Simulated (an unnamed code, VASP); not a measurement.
# Cross-check of NaI between VASP and the unnamed code, part 2 of 2

One calculation is typed for both programs; each brings its own data sets. How far apart do they land? The cell is taken from a series of runs on this material, whose earlier steps may have relaxed, scaled, displaced or heated it; both programs get it as it stands.

VASP 6.6.1 and the unnamed code.

So far: Set-up; the unnamed code: relaxation of cell and atoms, PBE, spin-orbit coupling.

## 3. VASP: relaxation of cell and atoms, PBE, spin-orbit coupling

Level of this step: VASP Kohn-Sham DFT of a periodic cell, PBE, spin-orbit coupling, VASP PAW PBE potentials, recommended; plane waves and PAW (Na_pv, I) (VASP).

The same cell, functional and mesh now go to VASP, with its own data sets.

Lines of VASP's logs that name or quote its potential files are left out.

The input, INCAR:

```
ALGO     = Normal         # electronic algorithm
EDIFF    = 1E-6           # SCF threshold, eV
EDIFFG   = -0.001         # ionic threshold
ENCUT    = 600            # plane-wave cutoff, eV
GGA      = PE             # functional
GGA_COMPAT= False        
IBRION   = 2              # ionic algorithm
ISIF     = 3              # what is computed and relaxed
ISMEAR   = 0              # smearing method
LASPH    = True           # aspherical terms in the spheres
LCHARG   = False          # write CHGCAR
LORBIT   = 11             # projections on sites
LORBMOM  = True         
LREAL    = False          # projectors in reciprocal space
LSORBIT  = True           # spin-orbit coupling
LWAVE    = False          # write WAVECAR
MAGMOM   = 0 0 0 0 0 0    # initial moments
NELM     = 150            # most SCF steps
NSW      = 80             # ionic steps
PREC     = Accurate       # precision mode
SIGMA    = 0.01           # smearing width, eV
```

The input, POSCAR:

```
NaI
1.0
    0.0000000000      3.2640969481      3.2640969481
    3.2640969481      0.0000000000      3.2640969481
    3.2640969481      3.2640969481      0.0000000000
Na I
1 1
Direct
    0.0000000000      0.0000000000      0.0000000000
    0.5000000000      0.5000000000      0.5000000000
```

The input, KPOINTS:

```
k-points
0
Gamma
  6 6 6
```

The projector-augmented-wave data sets are Na_pv and I (PBE family, release 64).

Launch:

```console
> mpirun -np 1 vasp_ncl > vasp.out
```

Numbers of over 12 decimals in the logs are rounded to 6 here.

The log of the run:

```text
[banner, memory and clock lines left out]
POSCAR found type information on POSCAR NaI
 POSCAR found :  2 types and       2 ions
 LDA part: xc-table for (Slater+PW92), standard interpolation
 POSCAR, INCAR and KPOINTS ok, starting setup
 FFT: planning ... GRIDC
 FFT: planning ... GRID_SOFT
 FFT: planning ... GRID
 WAVECAR not read
 entering main loop
N       E                     dE             d eps       ncg     rms          rms(c)
DAV:   1     0.112906456225E+03    0.11291E+03   -0.67252E+03   728   0.126E+03
DAV:   2     0.480975957222E+01   -0.10810E+03   -0.10339E+03   796   0.299E+02
DAV:   3    -0.524954005149E+01   -0.10059E+02   -0.99968E+01   912   0.976E+01
DAV:   4    -0.557383598467E+01   -0.32430E+00   -0.32406E+00   846   0.175E+01
DAV:   5    -0.558471629320E+01   -0.10880E-01   -0.10880E-01   982   0.302E+00    0.346E+00
DAV:   6    -0.551838422483E+01    0.66332E-01   -0.87638E-02   812   0.204E+00    0.220E+00
DAV:   7    -0.550804165076E+01    0.10343E-01   -0.34374E-02   878   0.115E+00    0.163E+00
DAV:   8    -0.551011015721E+01   -0.20685E-02   -0.12068E-02   818   0.747E-01    0.437E-01
DAV:   9    -0.551076788590E+01   -0.65773E-03   -0.16402E-03   740   0.358E-01    0.846E-02
DAV:  10    -0.551079583090E+01   -0.27945E-04   -0.84659E-05   928   0.704E-02    0.582E-02
DAV:  11    -0.551081902064E+01   -0.23190E-04   -0.17587E-05   764   0.522E-02    0.273E-02
DAV:  12    -0.551083302560E+01   -0.14005E-04   -0.21235E-05   764   0.407E-02    0.316E-03
DAV:  13    -0.551083298091E+01    0.44695E-07   -0.69694E-07   696   0.104E-02
   1 F= -.55108330E+01 E0= -.55108330E+01  d E =-.551083E+01  mag=     0.0000     0.0000     0.0000
[...]
2 F= -.55108552E+01 E0= -.55108552E+01  d E =-.221808E-04  mag=     0.0000     0.0000     0.0000
[...]
3 F= -.55108575E+01 E0= -.55108575E+01  d E =-.245264E-04  mag=     0.0000     0.0000     0.0000
       N       E                     dE             d eps       ncg     rms          rms(c)
DAV:   1    -0.551087618211E+01   -0.18020E-04   -0.32620E-04   890   0.277E-01    0.230E-02
DAV:   2    -0.551086419975E+01    0.11982E-04   -0.14263E-05   860   0.467E-02    0.116E-02
DAV:   3    -0.551086113658E+01    0.30632E-05   -0.73006E-06   852   0.292E-02    0.559E-03
DAV:   4    -0.551086101476E+01    0.12182E-06   -0.11103E-07   406   0.400E-03
   4 F= -.55108610E+01 E0= -.55108610E+01  d E =-.280339E-04  mag=    -0.0000    -0.0000    -0.0000
[... lines that VASP prints between these steps are left out, but for these:]
 ZBRENT: increasing intervall
 reached required accuracy - stopping structural energy minimisation
```

Parts of OUTCAR (step 3):

```text
 ion  position               nearest neighbor table
   1  0.000  0.000  0.000-
   2  0.500  0.500  0.500-

The overall configuration has the point symmetry O_h .

----------------------------------------------------------------------------------------

  volume of cell :      69.5535

  direct lattice vectors                    reciprocal lattice vectors
     0.000000000  3.264096948  3.264096948    -0.153181725  0.153181725  0.153181725
     3.264096948  0.000000000  3.264096948     0.153181725 -0.153181725  0.153181725
     3.264096948  3.264096948  0.000000000     0.153181725  0.153181725 -0.153181725

 Following reciprocal coordinates:
            Coordinates               Weight
  0.000000  0.000000  0.000000      1.000000
  0.166667  0.000000  0.000000      8.000000
  0.333333  0.000000  0.000000      8.000000
  0.500000  0.000000  0.000000      4.000000
  0.166667  0.166667  0.000000      6.000000
  0.333333  0.166667  0.000000     24.000000
  0.500000  0.166667  0.000000     24.000000
 -0.333333  0.166667  0.000000     24.000000
 -0.166667  0.166667  0.000000     12.000000
  0.333333  0.333333  0.000000      6.000000
  0.500000  0.333333  0.000000     24.000000
 -0.333333  0.333333  0.000000     12.000000
  0.500000  0.500000  0.000000      3.000000
  0.500000  0.333333  0.166667     24.000000
 -0.333333  0.333333  0.166667     24.000000
 -0.333333  0.500000  0.166667     12.000000
   k-points           NKPTS =     16   k-points in BZ     NKDIM =     16   number of bands    NBANDS=     22
[...]
18       7.6272      0.00000
     19       8.7070      0.00000
     20       8.7070      0.00000
     21       9.2625      0.00000
     22       9.2625      0.00000

 k-point    13 :       0.5000    0.5000    0.0000
  band No.  band energies     occupation
      1     -21.9737      1.00000
      2     -21.9737      1.00000
      3     -21.7960      1.00000
      4     -21.7960      1.00000
      5     -21.7946      1.00000
      6     -21.7946      1.00000
      7      -9.9650      1.00000
      8      -9.9650      1.00000
      9      -1.3519      1.00000
     10      -1.3519      1.00000
     11      -0.2655      1.00000
     12      -0.2655      1.00000
     13       0.1913      1.00000
     14       0.1913      1.00000
     15       5.0875      0.00000
     16       5.0875      0.00000
     17       6.2165      0.00000
     18       6.2165      0.00000
     19      10.2629      0.00000
     20      10.2629      0.00000
     21      11.6592      0.00000
     22      11.6592      0.00000

 k-point    14 :       0.5000    0.3333    0.1667
  band No.  band energies     occupation
      1     -21.9734      1.00000
      2     -21.9734      1.00000
      3     -21.7956      1.00000
      4     -21.7956      1.00000
      5     -21.7942      1.00000
      6     -21.7942      1.00000
      7     -10.0258      1.00000
      8     -10.0258      1.00000
      9      -1.1766      1.00000
     10      -1.1766      1.00000
     11      -0.2651      1.00000
     12      -0.2651      1.00000
     13       0.2905      1.00000
     14       0.2905      1.00000
     15       6.4578      0.00000
     16       6.4578      0.00000
     17       7.3472      0.00000
     18       7.3472      0.00000
     19       7.5642      0.00000
     20       7.5642      0.00000
     21       9.5272      0.00000
     22       9.5272      0.00000

 k-point    15 :      -0.3333    0.3333    0.1667
  band No.  band energies     occupation
      1     -21.9736      1.00000
      2     -21.9736      1.00000
      3     -21.7959      1.00000
      4     -21.7959      1.00000
      5     -21.7945      1.00000
      6     -21.7945      1.00000
      7      -9.9776      1.00000
      8      -9.9776      1.00000
      9      -1.2375      1.00000
     10      -1.2375      1.00000
     11      -0.4555      1.00000
     12      -0.4555      1.00000
     13       0.1331      1.00000
     14       0.1331      1.00000
     15       6.5723      0.00000
     16       6.5723      0.00000
     17       7.2202      0.00000
     18       7.2202      0.00000
     19       8.4186      0.00000
     20       8.4186      0.00000
     21       9.0540      0.00000
     22       9.0540      0.00000

------------------------ aborting loop because EDIFF is reached ----------------------------------------

  FORCE on cell =-STRESS in cart. coord.  units (eV):
  Direction    XX          YY          ZZ          XY          YZ          ZX
  --------------------------------------------------------------------------------------
  augment     5.46861     5.46861     5.46861     0.00000     0.00000     0.00000
  -------------------------------------------------------------------------------------
  Total       -0.0002701     -0.0002701     -0.0002701      0.0000000      0.0000000      0.0000000
  in kB       -0.0062094     -0.0062094     -0.0062094      0.0000000      0.0000000      0.0000000
  external PRESSURE =      -0.0062094 kB  Pullay stress =       0.0000000 kB

 VOLUME and BASIS-vectors are now :
 -----------------------------------------------------------------------------
  energy-cutoff  :      600.00
  volume of cell :       69.70
      direct lattice vectors                 reciprocal lattice vectors
     0.000000000  3.266381401  3.266381401    -0.153074592  0.153074592  0.153074592
     3.266381401 -0.000000000  3.266381401     0.153074592 -0.153074592  0.153074592
     3.266381401  3.266381401  0.000000000     0.153074592  0.153074592 -0.153074592

 POSITION                                       TOTAL-FORCE (eV/Angst)
 -----------------------------------------------------------------------------------
      6.53276      3.26638      3.26638        -0.000000     -0.000000      0.000000
      3.26638      3.26638      3.26638         0.000000      0.000000     -0.000000
 -----------------------------------------------------------------------------------
    total drift:                                0.000000     -0.000000     -0.000000

  FREE ENERGIE OF THE ION-ELECTRON SYSTEM (eV)
  ---------------------------------------------------
  free  energy   TOTEN  =        -5.5108610148 eV

  energy  without entropy=       -5.5108610148  energy(sigma->0) =       -5.51086101

 reached required accuracy - stopping structural energy minimisation

 orbital moment (x)

 # of ion     p       d       tot
 ----------------------------------------
  1         0.000   0.000   0.000
  2         0.000   0.000   0.000
 ----------------------------------------
            0.000   0.000   0.000

 orbital moment (y)

 # of ion     p       d       tot
 ----------------------------------------
  1         0.000   0.000   0.000
  2         0.000  -0.000  -0.000
 ----------------------------------------
            0.000  -0.000  -0.000

 orbital moment (z)

 Spin-Orbit-Coupling matrix elements

 Ion:    1  E_soc:     -0.0007827
 l=   1
     0.0000000    -0.0001304    -0.0001304
    -0.0001304     0.0000000    -0.0001304
    -0.0001304    -0.0001304     0.0000000
 l=   2
     0.0000000     0.0000000     0.0000000     0.0000000     0.0000000
     0.0000000     0.0000000     0.0000000     0.0000000     0.0000000
     0.0000000     0.0000000     0.0000000     0.0000000     0.0000000
     0.0000000     0.0000000     0.0000000     0.0000000     0.0000000
     0.0000000     0.0000000     0.0000000     0.0000000     0.0000000
 l=   3
     0.0000000     0.0000000     0.0000000     0.0000000     0.0000000     0.0000000     0.0000000
     0.0000000     0.0000000     0.0000000     0.0000000     0.0000000     0.0000000     0.0000000
     0.0000000     0.0000000     0.0000000     0.0000000     0.0000000     0.0000000     0.0000000
     0.0000000     0.0000000     0.0000000     0.0000000     0.0000000     0.0000000     0.0000000
     0.0000000     0.0000000     0.0000000     0.0000000     0.0000000     0.0000000     0.0000000
     0.0000000     0.0000000     0.0000000     0.0000000     0.0000000     0.0000000     0.0000000
     0.0000000     0.0000000     0.0000000     0.0000000     0.0000000     0.0000000     0.0000000

 Ion:    2  E_soc:     -0.2484807
 l=   1
     0.0000000    -0.0414034    -0.0414034
    -0.0414034     0.0000000    -0.0414034
    -0.0414034    -0.0414034     0.0000000
 l=   2
     0.0000000    -0.0000020     0.0000000    -0.0000020    -0.0000080
    -0.0000020     0.0000000    -0.0000060    -0.0000020    -0.0000020
     0.0000000    -0.0000060     0.0000000    -0.0000060     0.0000000
    -0.0000020    -0.0000020    -0.0000060     0.0000000    -0.0000020
    -0.0000080    -0.0000020     0.0000000    -0.0000020     0.0000000
 l=   3
     0.0000000     0.0000000     0.0000000     0.0000000     0.0000000     0.0000000     0.0000000
     0.0000000     0.0000000     0.0000000     0.0000000     0.0000000     0.0000000     0.0000000
     0.0000000     0.0000000     0.0000000     0.0000000     0.0000000     0.0000000     0.0000000
     0.0000000     0.0000000     0.0000000     0.0000000     0.0000000     0.0000000     0.0000000
     0.0000000     0.0000000     0.0000000     0.0000000     0.0000000     0.0000000     0.0000000
     0.0000000     0.0000000     0.0000000     0.0000000     0.0000000     0.0000000     0.0000000
     0.0000000     0.0000000     0.0000000     0.0000000     0.0000000     0.0000000     0.0000000

 total charge
# of ion       s       p       d       tot
------------------------------------------
    1        0.041   5.970   0.000   6.011
    2        1.494   2.848   0.002   4.345
--------------------------------------------------
tot          1.535   8.818   0.002  10.355

 magnetization (x)
# of ion       s       p       d       tot
------------------------------------------
    1        0.000   0.000   0.000   0.000
    2        0.000   0.000  -0.000  -0.000
--------------------------------------------------
tot          0.000   0.000  -0.000  -0.000

 magnetization (y)
# of ion       s       p       d       tot
------------------------------------------
    1       -0.000   0.000   0.000  -0.000
    2        0.000   0.000  -0.000   0.000
--------------------------------------------------
tot          0.000   0.000  -0.000   0.000

 magnetization (z)
# of ion       s       p       d       tot
------------------------------------------
    1        0.000   0.000   0.000   0.000
    2        0.000   0.000   0.000   0.000
--------------------------------------------------
tot          0.000   0.000   0.000   0.000

[... 1 further part left out ...]
```

## 4. Differences

Known differences besides the potentials themselves: spin-orbit coupling enters by fully relativistic files in the unnamed code and inside the spheres in VASP; fixed occupations in the unnamed code, narrow Gaussian smearing in VASP; the data sets hold 26 valence electrons in the unnamed code (on its fully relativistic PAW (standard-fr) files) and 14 in VASP; the cutoff is 420 eV in the unnamed code and 600 eV in VASP; the unnamed code adds a Pulay correction to the stress that steers its cell, VASP none. Total energies have different zeros and are not compared.

Both answers:

| quantity | unnamed code | VASP | difference |
| --- | --- | --- | --- |
| volume (Å³) | 69.69 | 69.70 | -0.01 % |
| edge a after relaxation, in the typed setting (Å) | 4.619 | 4.619 | +0.00 % |

## 5. Summary of results

| Item | Value |
| --- | --- |
| difference in volume (relaxation of cell and atoms, PBE, spin-orbit coupling) | -0.013 % |

**Reading.** The difference in volume is -0.013 % (relaxation of cell and atoms, PBE, spin-orbit coupling), within the 1.2 % picked in this series as the mark of a large difference, as far as the stopping tolerances let one tell. The data sets hold unlike numbers of valence electrons (26 in the unnamed code and 14 in VASP), so part of the differences may come from the potentials. Such differences can come from data sets, numerical settings and the points named under the comparisons, not from the functional's error against experiment.

[Lines on the potential files, build, host, timing and source positions are cut from VASP's logs without a mark.]

[Logs are printed without paths, hosts, clocks, repeated set-up lines and the standing remarks that a program may print on its own settings, such as how far it seeks lower states.]

[Hosts, paths, dates, database ids (printed as entryN), source tags and the programs' standing remarks are cut or masked in the printed files.]

[VASP runs that did not converge can be left out without a line of their own.]
